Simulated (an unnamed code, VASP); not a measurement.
## CsSnI3: VASP beside the unnamed code

Aim: how closely do two programs agree when they are given the same cell, functional and k mesh? The cell is taken from a series of runs on this material, whose earlier steps may have relaxed, scaled, displaced or heated it; both programs get it as it stands.

Method: plane waves, with VASP 6.6.1 beside it; HF with an exact-exchange share of 1, in the unnamed code.

## 1. The starting structure

It takes space group Pm-3m (No. 221, cubic). The conventional cell has a = 6.286 Å, b = 6.286 Å, c = 6.286 Å, α = 90.00°, β = 90.00°, γ = 90.00°. Nearest to Cs lie 12 I at 4.45 Å. Nearest to Sn lie 6 I at 3.14 Å. I has 2 Sn at 3.14 Å and 4 Cs at 4.45 Å nearest. Farther neighbours and most contacts between anions are not listed.

## 2. VASP: G0W0 gap, HF with an exact-exchange share of 1

Quasiparticle shifts depend on high empty states and on the cores, so they are the hardest test of two PAW sets.

Lines of VASP's logs that name or quote its potential files are left out.

The run reads the wave functions of an earlier VASP run, which isn't shown here.

Contents of INCAR:

```
SYSTEM = CsSnI3
PREC = Accurate
ENCUT = 300
ISMEAR = 0
SIGMA = 0.01
LREAL = .FALSE.
LHFCALC = .TRUE.
AEXX = 1
GGA = PE
ALDAC = 0
AGGAC = 0
LASPH = .TRUE.
NBANDS = 586
PRECFOCK = Fast
ALGO = EVGW0
NELMGW = 1
ENCUTGW = 100
NOMEGA = 64
NBANDSGW = 30
LWAVE = .FALSE.
LCHARG = .FALSE.
```

Contents of POSCAR:

```
CsSnI3
1.0
    6.2862280000      0.0000000000      0.0000000000
    0.0000000000      6.2862280000      0.0000000000
    0.0000000000      0.0000000000      6.2862280000
Cs Sn I
1 1 3
Direct
    0.5000000000      0.5000000000      0.5000000000
    0.0000000000      0.0000000000      0.0000000000
    0.5000000000      0.0000000000      0.0000000000
    0.0000000000      0.0000000000      0.5000000000
    0.0000000000      0.5000000000      0.0000000000
```

Contents of KPOINTS:

```
Automatic mesh
0
Gamma
2 2 2
0 0 0
```

PAW data sets: Cs_sv_GW, Sn_d_GW and I_GW (PBE family, release 64).

Started as:

```sh
> export OMP_NUM_THREADS=3
> mpirun -np 1 vasp_std
```

Numbers of over 12 decimals in the logs are rounded to 6 here.

What it wrote:

```text
[banner, memory and clock lines left out]
running    1 mpi-ranks, on    1 nodes
 distrk:  each k-point on    1 cores,    1 groups
 distr:  one band on    1 cores,    1 groups
 Offloading initialized ...    1 GPUs detected
 POSCAR found type information on POSCAR CsSnI
 POSCAR found :  3 types and       5 ions
|                                                                             |
|           W    W    AA    RRRRR   N    N  II  N    N   GGGG   !!!           |
|           W    W   A  A   R    R  NN   N  II  NN   N  G    G  !!!           |
|           W    W  A    A  R    R  N N  N  II  N N  N  G       !!!           |
|           W WW W  AAAAAA  RRRRR   N  N N  II  N  N N  G  GGG   !            |
|           WW  WW  A    A  R   R   N   NN  II  N   NN  G    G                |
|           W    W  A    A  R    R  N    N  II  N    N   GGGG   !!!           |
|                                                                             |
|     The default for ENCUTGWSOFT is different in this version of VASP.       |
|     please manually set ENCUTGWSOFT =100 in the INCAR file.                 |
|                                                                             |

 LDA part: xc-table for (Slater+PW92), standard interpolation
 found WAVECAR, reading the header
 POSCAR, INCAR and KPOINTS ok, starting setup
 FFT: planning ... GRIDC
 FFT: planning ... GRID_SOFT
 FFT: planning ... GRID
 reading WAVECAR
 the WAVECAR file was read successfully
 initial charge from wavefunction

 The Fermi energy was updated, please check that it is located mid-gap
 values below the HOMO (VB) or above the LUMO (CB) will cause erroneous energies
 E-fermi :   3.5150

 calculate exact exchange contribution
 the WAVEDER file was read successfully
energies w=
    0.000    0.000    0.794    0.000    1.586    0.000    2.375    0.000
    3.158    0.000    3.935    0.000    4.704    0.000    5.465    0.000
    6.216    0.000    6.957    0.000    7.688    0.000    8.409    0.000
    9.120    0.000    9.821    0.000   10.514    0.000   11.199    0.000
   11.876    0.000   12.547    0.000   13.213    0.000   13.876    0.000
   14.535    0.000   15.193    0.000   15.852    0.000   16.512    0.000
   17.175    0.000   17.843    0.000   18.517    0.000   19.200    0.000
   19.894    0.000   20.600    0.000   21.322    0.000   22.061    0.000
   22.820    0.000   23.604    0.000   24.414    0.000   25.255    0.000
   26.132    0.000   27.049    0.000   28.011    0.000   29.026    0.000
   30.101    0.000   31.243    0.000   32.463    0.000   33.773    0.000
   35.187    0.000   36.721    0.000   38.395    0.000   40.233    0.000
   42.266    0.000   44.530    0.000   47.070    0.000   49.947    0.000
   53.236    0.000   57.037    0.000   61.483    0.000   66.757    0.000
   73.116    0.000   80.934    0.000   90.774    0.000  103.528    0.000
  120.698    0.000  145.022    0.000  182.077    0.000  245.255    0.000
 responsefunction array rank=     587
 LDA part: xc-table for (Slater+PW92), standard interpolation

 allocating  64 responsefunctions rank=   587
 shmem allocating  64 responsefunctions rank=   587
 response function shared by NCSHMEM nodes    1
 Doing            64  frequencies on each core in blocks of            64
NQ=   1    0.0000    0.0000    0.0000,
|.........|.........|.........|.........|.........|.........|.........|.........
 performed        339000 updates of chi_q(r,r)
 total number of BLAS operations        934.93 Gflops
NQ=   2    0.5000    0.0000    0.0000,
|.........|.........|.........|.........|.........|.........|.........|.........
 performed        818000 updates of chi_q(r,r)
 total number of BLAS operations       2253.05 Gflops
NQ=   3    0.5000    0.5000    0.0000,
|.........|.........|.........|.........|.........|.........|.........|.........
 performed       1297000 updates of chi_q(r,r)
 total number of BLAS operations       3422.64 Gflops
NQ=   4    0.5000    0.5000    0.5000,
|.........|.........|.........|.........|.........|.........|.........|.........
 performed       1636000 updates of chi_q(r,r)
 total number of BLAS operations       4249.41 Gflops
 resolving degeneracies of screened two electron integrals

 calculate QP shifts <psi_nk| G(iteration)W_0 |psi_nk>: iteration 1
 entering main loop
```

Hardware: 1 × NVIDIA H100 80GB HBM3 (shared with other runs) with 1 MPI rank × 3 threads of AMD EPYC 7R13 (Zen 3), shared host.

From OUTCAR (step 2):

```text
ion  position               nearest neighbor table
   1  0.500  0.500  0.500-
   2  0.000  0.000  0.000-   3 3.14   4 3.14   5 3.14   4 3.14   5 3.14   3 3.14
   3  0.500  0.000  0.000-   2 3.14   2 3.14
   4  0.000  0.000  0.500-   2 3.14   2 3.14
   5  0.000  0.500  0.000-   2 3.14   2 3.14

  LATTYP: Found a simple cubic cell.
 ALAT       =     6.2862280000

 Subroutine GETGRP returns: Found 48 space group operations
 (whereof 48 operations were pure point group operations)

The static configuration has the point symmetry O_h .

 Found      4 irreducible k-points:

   k-points           NKPTS =      4   k-points in BZ     NKDIM =      8   number of bands    NBANDS=    586

   dimension x,y,z NGX =    36 NGY =   36 NGZ =   36
   dimension x,y,z NGXF=    72 NGYF=   72 NGZF=   72

   ENCUT  =  300.0 eV  22.05 Ry    4.70 a.u.   8.88  8.88  8.88*2*pi/ulx,y,z

   NELECT =      44.0000    total number of electrons

  energy-cutoff  :      300.00
  volume of cell :      248.41
      direct lattice vectors                 reciprocal lattice vectors
     6.286228000  0.000000000  0.000000000     0.159077908  0.000000000  0.000000000
     0.000000000  6.286228000  0.000000000     0.000000000  0.159077908  0.000000000
     0.000000000  0.000000000  6.286228000     0.000000000  0.000000000  0.159077908

 k-points in reciprocal lattice and weights: Automatic mesh
   0.00000000  0.00000000  0.00000000       0.125
   0.50000000  0.00000000  0.00000000       0.375
   0.50000000  0.50000000  0.00000000       0.375
   0.50000000  0.50000000  0.50000000       0.125

 E-fermi :   3.5150

 QP shifts <psi_nk| G(iteration)W_0 |psi_nk>: iteration 1
 for sc-GW calculations column KS-energies equals QP-energies in previous step
 and V_xc(KS)=  KS-energies - (<T + V_ion + V_H > + <T+V_H+V_ion>^1  + <V_x>^1)
 k-point   1 :       0.0000    0.0000    0.0000
  band No.  KS-energies  QP-energies   sigma(KS)   V_xc(KS)     V^pw_x(r,r')   Z            occupation Imag(sigma)
    ...
     19      -2.9498      -1.8445     -12.8139     -14.0866     -14.0872       0.8685       2.0000       0.0488
     20      -2.6713      -1.6133     -12.9926     -14.2089     -14.2092       0.8699       2.0000       0.0481
     21      -2.6713      -1.6133     -12.9926     -14.2089     -14.2092       0.8699       2.0000       0.0481
     22      -2.6713      -1.6133     -12.9926     -14.2089     -14.2092       0.8699       2.0000       0.0481
     23       8.3867       6.1770      -4.6502      -2.1777      -2.1763       0.8937       0.0000      -0.0530
     24       9.3544       7.2215      -4.5475      -2.1593      -2.1605       0.8931       0.0000      -0.0527
     25       9.3544       7.2215      -4.5475      -2.1593      -2.1605       0.8931       0.0000      -0.0527
     26       9.9044       7.6039      -5.4234      -2.8305      -2.8308       0.8872       0.0000      -0.0555
    ...

 k-point   2 :       0.5000    0.0000    0.0000
  band No.  KS-energies  QP-energies   sigma(KS)   V_xc(KS)     V^pw_x(r,r')   Z            occupation Imag(sigma)
    ...
     19      -3.0900      -1.9880     -12.6220     -13.8892     -13.8899       0.8696       2.0000       0.0482
     20      -2.8363      -1.7597     -12.8612     -14.0998     -14.1002       0.8692       2.0000       0.0488
     21      -2.8363      -1.7597     -12.8612     -14.0998     -14.1002       0.8692       2.0000       0.0488
     22      -1.6476      -0.9511     -13.0466     -13.8444     -13.8439       0.8730       2.0000       0.0445
     23       7.3903       4.9457      -7.8925      -5.0755      -5.0735       0.8678       0.0000      -0.0587
     24      10.1198       7.9047      -4.7190      -2.2346      -2.2336       0.8916       0.0000      -0.0552
     25      10.1303       7.8580      -5.2952      -2.7403      -2.7398       0.8894       0.0000      -0.0561
     26      10.7148       8.5168      -4.9876      -2.5235      -2.5255       0.8920       0.0000      -0.0560
    ...

 k-point   3 :       0.5000    0.5000    0.0000
  band No.  KS-energies  QP-energies   sigma(KS)   V_xc(KS)     V^pw_x(r,r')   Z            occupation Imag(sigma)
    ...
     19      -3.2943      -2.1703     -12.5868     -13.8800     -13.8807       0.8691       2.0000       0.0499
     20      -3.1218      -2.0147     -13.2361     -14.5133     -14.5112       0.8668       2.0000       0.0527
     21      -2.1884      -1.1514     -13.1150     -14.3059     -14.3065       0.8708       2.0000       0.0467
     22      -0.5257      -0.0581     -12.9414     -13.4739     -13.4741       0.8782       2.0000       0.0396
     23       7.0085       4.5941      -7.9206      -5.1444      -5.1420       0.8697       0.0000      -0.0565
     24       7.0085       4.5941      -7.9206      -5.1444      -5.1420       0.8697       0.0000      -0.0565
     25      10.6813       8.0591      -8.1395      -5.1071      -5.1038       0.8647       0.0000      -0.0690
     26      10.7521       8.4528      -4.9261      -2.3466      -2.3475       0.8914       0.0000      -0.0567
    ...

 k-point   4 :       0.5000    0.5000    0.5000
  band No.  KS-energies  QP-energies   sigma(KS)   V_xc(KS)     V^pw_x(r,r')   Z            occupation Imag(sigma)
    ...
     19      -2.1762      -1.1375     -13.1324     -14.3248     -14.3254       0.8711       2.0000       0.0465
     20      -2.1762      -1.1375     -13.1324     -14.3248     -14.3254       0.8711       2.0000       0.0465
     21      -2.1762      -1.1375     -13.1324     -14.3248     -14.3254       0.8711       2.0000       0.0465
     22       0.5065       0.7907     -12.9161     -13.2388     -13.2396       0.8810       2.0000       0.0356
     23       6.5234       4.1387      -7.7123      -4.9856      -4.9828       0.8746       0.0000      -0.0551
     24       6.5234       4.1387      -7.7123      -4.9856      -4.9828       0.8746       0.0000      -0.0551
     25       6.5234       4.1387      -7.7123      -4.9856      -4.9828       0.8746       0.0000      -0.0551
     26       9.2925       7.0609      -4.7377      -2.2379      -2.2381       0.8928       0.0000      -0.0537
    ...
```

(Part 1 of 2 ends here.)

[Lines on the potential files, build, host, timing and source positions are cut from VASP's logs without a mark.]

[Logs are printed without paths, hosts, clocks, repeated set-up lines and the standing remarks that a program may print on its own settings, such as how far it seeks lower states.]

[Hosts, paths, dates, database ids (printed as entryN), source tags and the programs' standing remarks are cut or masked in the printed files.]

[VASP runs that did not converge can be left out without a line of their own.]
